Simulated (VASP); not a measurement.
# Sc3TlB (Pm-3m) in VASP: single point with r2SCAN

Aim: the single point of Sc3TlB with r2SCAN.

All numbers are computed with VASP 6.6.1; they aren't measurements. Logs are shortened: lines on timing, memory, paths and dates and some standing lists are left out, and cuts for length are marked.

## Step 1: The cell of the first run

It takes space group Pm-3m (No. 221, cubic). The conventional cell has a = 4.591 Å, b = 4.591 Å, c = 4.591 Å, α = 90.00°, β = 90.00°, γ = 90.00°. Within 4.3 Å of Tl (site symmetry m-3m) lie 12 Sc at 3.25 Å and 8 B at 3.98 Å. Sc (site symmetry 4/mmm) has 2 B at 2.30 Å within 3.0 Å. Within 3.0 Å of B (site symmetry m-3m) lie 6 Sc at 2.30 Å.

## Step 2: Single point, r2SCAN

The input, POSCAR:

```
Sc3TlB
1.0
    4.5907960000      0.0000000000      0.0000000000
    0.0000000000      4.5907960000      0.0000000000
    0.0000000000      0.0000000000      4.5907960000
Tl Sc B
1 3 1
Direct
    0.0000000000      0.0000000000      0.0000000000
    0.0000000000      0.5000000000      0.5000000000
    0.5000000000      0.0000000000      0.5000000000
    0.5000000000      0.5000000000      0.0000000000
    0.5000000000      0.5000000000      0.5000000000
```

The input, INCAR.step1:

```
PREC = Accurate
ENCUT = 550
ISMEAR = -1
SIGMA = 0.1
LREAL = False
LASPH = True
NELM = 120
NBANDS = 32
GGA = PE
ALGO = Normal
EDIFF = 1E-5
LWAVE = True
LCHARG = False
GGA_COMPAT = False
```

The input, INCAR.step2:

```
PREC = Accurate
ENCUT = 550
EDIFF = 1E-6
ISMEAR = -1
SIGMA = 0.1
LREAL = False
LASPH = True
NELM = 120
ALGO = Normal
ISIF = 2
LWAVE = False
LCHARG = False
METAGGA = R2SCAN
LMIXTAU = True
NBANDS = 32
ISTART = 1
GGA_COMPAT = False
```

The input, KPOINTS:

```
Automatic mesh
0
Gamma
  7 7 7
```

Potentials or basis: VASP PAW PBE potentials, release 64 (Tl_d, Sc_sv, B).

Launch:

```bash
> cat potpaw_PBE.64/Tl_d/POTCAR potpaw_PBE.64/Sc_sv/POTCAR potpaw_PBE.64/B/POTCAR > POTCAR
> cp INCAR.step1 INCAR
> mpirun -np 1 vasp_std > vasp.out
> cp INCAR.step2 INCAR
> mpirun -np 1 vasp_std > vasp.out
```

OUTCAR:

```text
PREC = Accurate
   ENCUT = 550
   EDIFF = 1E-6
   ISMEAR = -1
   LREAL = False
   LASPH = True
   NELM = 120
   ISIF = 2
   METAGGA = R2SCAN
   ISTART = 1

 ion  position               nearest neighbor table
   1  0.000  0.000  0.000-   2 3.25   3 3.25   4 3.25   2 3.25   3 3.25   2 3.25   4 3.25   2 3.25
                             3 3.25   4 3.25   3 3.25   4 3.25
   2  0.000  0.500  0.500-   5 2.30   5 2.30   4 3.25   1 3.25   1 3.25   4 3.25   1 3.25   3 3.25
                             1 3.25   3 3.25   4 3.25   3 3.25   4 3.25   3 3.25
   3  0.500  0.000  0.500-   5 2.30   5 2.30   4 3.25   1 3.25   1 3.25   4 3.25   2 3.25   4 3.25
                             2 3.25   4 3.25   1 3.25   2 3.25   1 3.25   2 3.25
   4  0.500  0.500  0.000-   5 2.30   5 2.30   3 3.25   1 3.25   2 3.25   3 3.25   2 3.25   1 3.25
                             3 3.25   3 3.25   1 3.25   2 3.25   2 3.25   1 3.25
   5  0.500  0.500  0.500-   2 2.30   3 2.30   4 2.30   4 2.30   3 2.30   2 2.30

  LATTYP: Found a simple cubic cell.
 ALAT       =     4.5907960000

  Lattice vectors:

 A1 = (   4.5907960000,   0.0000000000,   0.0000000000)
 A2 = (   0.0000000000,   4.5907960000,   0.0000000000)
 A3 = (   0.0000000000,   0.0000000000,   4.5907960000)

Analysis of symmetry for initial positions (statically):
=====================================================================
 Subroutine PRICEL returns:
 Original cell was already a primitive cell.

 Routine SETGRP: Setting up the symmetry group for a
 simple cubic supercell.

 Subroutine GETGRP returns: Found 48 space group operations
 (whereof 48 operations were pure point group operations)
 out of a pool of 48 trial point group operations.

The static configuration has the point symmetry O_h .

Analysis of symmetry for dynamics (positions and initial velocities):
=====================================================================
 Subroutine PRICEL returns:
 Original cell was already a primitive cell.

 Routine SETGRP: Setting up the symmetry group for a
 simple cubic supercell.

 Subroutine GETGRP returns: Found 48 space group operations
 (whereof 48 operations were pure point group operations)
 out of a pool of 48 trial point group operations.

The dynamic configuration has the point symmetry O_h .

 Subroutine INISYM returns: Found 48 space group operations
 (whereof 48 operations are pure point group operations),
 and found     1 'primitive' translations

----------------------------------------------------------------------------------------

                                     Primitive cell

  volume of cell :      96.7529

  direct lattice vectors                    reciprocal lattice vectors
     4.590796000  0.000000000  0.000000000     0.217827148  0.000000000  0.000000000
     0.000000000  4.590796000  0.000000000     0.000000000  0.217827148  0.000000000
     0.000000000  0.000000000  4.590796000     0.000000000  0.000000000  0.217827148

  length of vectors
     4.590796000  4.590796000  4.590796000     0.217827148  0.217827148  0.217827148

  position of ions in fractional coordinates (direct lattice)
     0.000000000  0.000000000  0.000000000
     0.000000000  0.500000000  0.500000000
     0.500000000  0.000000000  0.500000000
     0.500000000  0.500000000  0.000000000
     0.500000000  0.500000000  0.500000000

  ion indices of the primitive-cell ions
   primitive index   ion index
                 1           1
                 2           2
                 3           3
                 4           4
                 5           5

----------------------------------------------------------------------------------------

 KPOINTS: Automatic mesh

Automatic generation of k-mesh.
 Grid dimensions read from file:
 generate k-points for:    7    7    7

 Generating k-lattice:

  Cartesian coordinates                     Fractional coordinates (reciprocal lattice)
     0.031118164  0.000000000  0.000000000     0.142857143  0.000000000  0.000000000
     0.000000000  0.031118164  0.000000000     0.000000000  0.142857143  0.000000000
     0.000000000  0.000000000  0.031118164     0.000000000  0.000000000  0.142857143

  Length of vectors
     0.031118164  0.031118164  0.031118164

  Shift w.r.t. Gamma in fractional coordinates (k-lattice)
     0.000000000  0.000000000  0.000000000

 Subroutine IBZKPT returns following result:
 ===========================================

 Found     20 irreducible k-points:

 Following reciprocal coordinates:
            Coordinates               Weight
  0.000000  0.000000  0.000000      1.000000
  0.142857  0.000000  0.000000      6.000000
  0.285714  0.000000  0.000000      6.000000
  0.428571  0.000000  0.000000      6.000000
  0.142857  0.142857  0.000000     12.000000
  0.285714  0.142857  0.000000     24.000000
[... 12 lines left out ...]
  0.428571  0.428571  0.285714     24.000000
  0.428571  0.428571  0.428571      8.000000
   k-points           NKPTS =     20   k-points in BZ     NKDIM =     20   number of bands    NBANDS=     32
   number of dos      NEDOS =    301   number of ions     NIONS =      5
   total plane-waves  NPLWV =  46656
   dimension x,y,z NGX =    36 NGY =   36 NGZ =   36
   dimension x,y,z NGXF=    72 NGYF=   72 NGZF=   72
   ions per type =               1   3   1
   NGX,Y,Z   is equivalent  to a cutoff of  13.04, 13.04, 13.04 a.u.
   NGXF,Y,Z  is equivalent  to a cutoff of  26.07, 26.07, 26.07 a.u.
 SYSTEM =  unknown system
   PREC   = accura    normal or accurate (medium, high low for compatibility)
   ISTART =      1    job   : 0-new  1-cont  2-samecut
   ICHARG =      0    charge: 1-file 2-atom 10-const
   ISPIN  =      1    spin polarized calculation?
   LNONCOLLINEAR =      F non collinear calculations
   LSORBIT =      F    spin-orbit coupling
   LASPH  =      T    aspherical Exc in radial PAW
   ENCUT  =  550.0 eV  40.42 Ry    6.36 a.u.   8.78  8.78  8.78*2*pi/ulx,y,z
   NELM   =    120;   NELMIN=  2; NELMDL=  0     # of ELM steps
   EDIFF  = 0.1E-05   stopping-criterion for ELM
   LREAL  =      F    real-space projection
   EDIFFG = 0.1E-04   stopping-criterion for IOM
   NSW    =      0    number of steps for IOM
   IBRION =     -1    ionic relax: 0-MD 1-quasi-New 2-CG
   NFREE  =      0    steps in history (QN), initial steepest desc. (CG)
   ISIF   =      2    stress and relaxation
   ISYM   =      2    0-nonsym 1-usesym 2-fastsym
   POTIM  = 0.5000    time-step for ionic-motion
   TEBEG  =    0.0;   TEEND  =   0.0 temperature during run
   PSTRESS=    0.0 pullay stress
   NELECT =      49.0000    total number of electrons
   NUPDOWN=      -1.0000    fix difference up-down
   EMIN   =  10.00;   EMAX   =-10.00  energy-range for DOS
   EFERMI =   0.00;   METHOD = LEGACY
   ISMEAR =    -1;   SIGMA  =   0.10  broadening in eV -4-tet -1-fermi 0-gaus
   EFERMI_NEDOS =   21; number of points for ismear=-14 and -15
   IALGO  =     38    algorithm
   IMIX   =      4    mixing-type and parameters
     AMIX     =   0.40;   BMIX     =  1.00
     AMIX_MAG =   1.60;   BMIX_MAG =  1.00
  volume/ion in A,a.u.               =      19.35       130.58
  Fermi-wavevector in a.u.,A,eV,Ry     =   1.304925  2.465951 23.168396  1.702829
  Thomas-Fermi vector in A             =   2.435828
   LORBIT       =      0    0 simple, 1 ext, 2 COOP (PROOUT), +10 PAW based schemes
   METAGGA = R2SCAN    functional components
   LHFCALC =     F    Hartree Fock is set to
   AEXX    =    0.0000 exact exchange contribution
   IVDW    =     0    specifies the selected vdW correction
   LEPSILON=     F    determine dielectric tensor
   LRPA    =     F    only Hartree local field effects (RPA)
 non-spin polarized calculation
  energy-cutoff  :      550.00
  volume of cell :       96.75
 maximum number of plane-waves:      2897
 NGX is ok and might be reduce to    36
   NGX = 17   NGY = 17   NGZ = 17

 number of electron      49.0000008 magnetization

 Free energy of the ion-electron system (eV)
  ---------------------------------------------------
  ext. energy  EPLUGINS =         0.00000000
  ---------------------------------------------------
  free energy    TOTEN  =       -96.81786029 eV

  energy without entropy =      -96.69939818  energy(sigma->0) =      -96.75862924

 E-fermi :   4.9656     XC(G=0): -11.3985

 val. band max:        4.9440724848   @ k =   0.2857   0.2857   0.0000
 cond. band min:       5.0152871290   @ k =   0.1429   0.1429   0.0000
 fundamental gap:      0.0712146442
 Fermi energy:         4.9656260900

 k-point     1 :       0.0000    0.0000    0.0000
  band No.  band energies     occupation
      1     -46.0051      2.00000
      2     -45.9353      2.00000
      3     -45.9353      2.00000
      4     -23.8239      2.00000
      5     -23.8239      2.00000
      6     -23.8239      2.00000
[... 24 lines left out ...]
     31       8.6214      0.00000
     32       8.6214      0.00000

 k-point     2 :       0.1429    0.0000    0.0000
  band No.  band energies     occupation
      1     -46.0020      2.00000
      2     -45.9383      2.00000
      3     -45.9352      2.00000
      4     -23.8159      2.00000
      5     -23.8159      2.00000
      6     -23.8134      2.00000
[... 24 lines left out ...]
     31       8.0807      0.00000
     32       8.7451      0.00000

 k-point     3 :       0.2857    0.0000    0.0000
  band No.  band energies     occupation
      1     -45.9937      2.00000
      2     -45.9466      2.00000
      3     -45.9351      2.00000
      4     -23.7949      2.00000
      5     -23.7949      2.00000
      6     -23.7864      2.00000
[... 24 lines left out ...]
     31       7.9800      0.00000
     32       8.6954      0.00000

 k-point     4 :       0.4286    0.0000    0.0000
  band No.  band energies     occupation
      1     -45.9838      2.00000
      2     -45.9565      2.00000
      3     -45.9351      2.00000
      4     -23.7721      2.00000
      5     -23.7721      2.00000
      6     -23.7592      2.00000
[... 24 lines left out ...]
     31       8.0162      0.00000
     32       8.3432      0.00000

 k-point     5 :       0.1429    0.1429    0.0000
  band No.  band energies     occupation
      1     -45.9991      2.00000
      2     -45.9396      2.00000
      3     -45.9368      2.00000
      4     -23.8217      2.00000
      5     -23.8079      2.00000
      6     -23.7926      2.00000
[... 444 lines left out ...]
     31       7.9620      0.00000
     32       8.3781      0.00000

 k-point    18 :       0.4286    0.2857    0.2857
  band No.  band energies     occupation
      1     -45.9693      2.00000
      2     -45.9565      2.00000
      3     -45.9493      2.00000
      4     -23.8329      2.00000
      5     -23.8124      2.00000
      6     -23.8105      2.00000
[... 24 lines left out ...]
     31       7.8571      0.00000
     32       8.4508      0.00000

 k-point    19 :       0.4286    0.4286    0.2857
  band No.  band energies     occupation
      1     -45.9635      2.00000
      2     -45.9572      2.00000
      3     -45.9543      2.00000
      4     -23.8433      2.00000
      5     -23.8247      2.00000
      6     -23.8167      2.00000
[... 24 lines left out ...]
     31       7.5372      0.00000
     32       8.4882      0.00000

 k-point    20 :       0.4286    0.4286    0.4286
  band No.  band energies     occupation
      1     -45.9606      2.00000
      2     -45.9571      2.00000
      3     -45.9571      2.00000
      4     -23.8458      2.00000
      5     -23.8403      2.00000
      6     -23.8403      2.00000
[... 24 lines left out ...]
     31       7.3197      0.00000
     32       8.5308      0.00000

------------------------ aborting loop because EDIFF is reached ----------------------------------------

  FORCE on cell =-STRESS in cart. coord.  units (eV):
  Direction    XX          YY          ZZ          XY          YZ          ZX
  --------------------------------------------------------------------------------------
  -------------------------------------------------------------------------------------
  Total        3.2216982      3.2216982      3.2216982     -0.0000000     -0.0000000      0.0000000
  in kB       53.3496343     53.3496343     53.3496343     -0.0000000     -0.0000000      0.0000000
  external PRESSURE =      53.3496343 kB  Pullay stress =       0.0000000 kB

 VOLUME and BASIS-vectors are now :
 -----------------------------------------------------------------------------
  energy-cutoff  :      550.00
  volume of cell :       96.75
      direct lattice vectors                 reciprocal lattice vectors
     4.590796000  0.000000000  0.000000000     0.217827148  0.000000000  0.000000000
     0.000000000  4.590796000  0.000000000     0.000000000  0.217827148  0.000000000
     0.000000000  0.000000000  4.590796000     0.000000000  0.000000000  0.217827148

 POSITION                                       TOTAL-FORCE (eV/Angst)
 -----------------------------------------------------------------------------------
      0.00000      0.00000      0.00000         0.000000      0.000000      0.000000
      0.00000      2.29540      2.29540         0.000000      0.000000      0.000000
      2.29540      0.00000      2.29540         0.000000      0.000000      0.000000
      2.29540      2.29540      0.00000         0.000000      0.000000      0.000000
      2.29540      2.29540      2.29540         0.000000      0.000000      0.000000
 -----------------------------------------------------------------------------------
    total drift:                                0.000000      0.000000      0.000000

  FREE ENERGIE OF THE ION-ELECTRON SYSTEM (eV)
  ---------------------------------------------------
  free  energy   TOTEN  =       -96.8178602909 eV

  energy  without entropy=      -96.6993981843  energy(sigma->0) =      -96.75862924
```

Run time: 5.7 min. Hardware: 1 thread of Intel Xeon 8259CL, shared host; peak memory 0.26 GiB.

Results:

```yaml
Free_energy: -96.8179 eV
Pressure: 5.3 GPa
Band_gap_on_the_k_mesh: zero (an odd number of electrons rules out a gap without spin polarisation)
```

Caveat: the cell stands under pressure; the PAW data sets were made with another functional, which shifts forces and pressure a little; spin-orbit coupling is left out, which moves the levels of the heavy elements.

The gap in the log of VASP goes by the Fermi energy; the results here count the filled bands.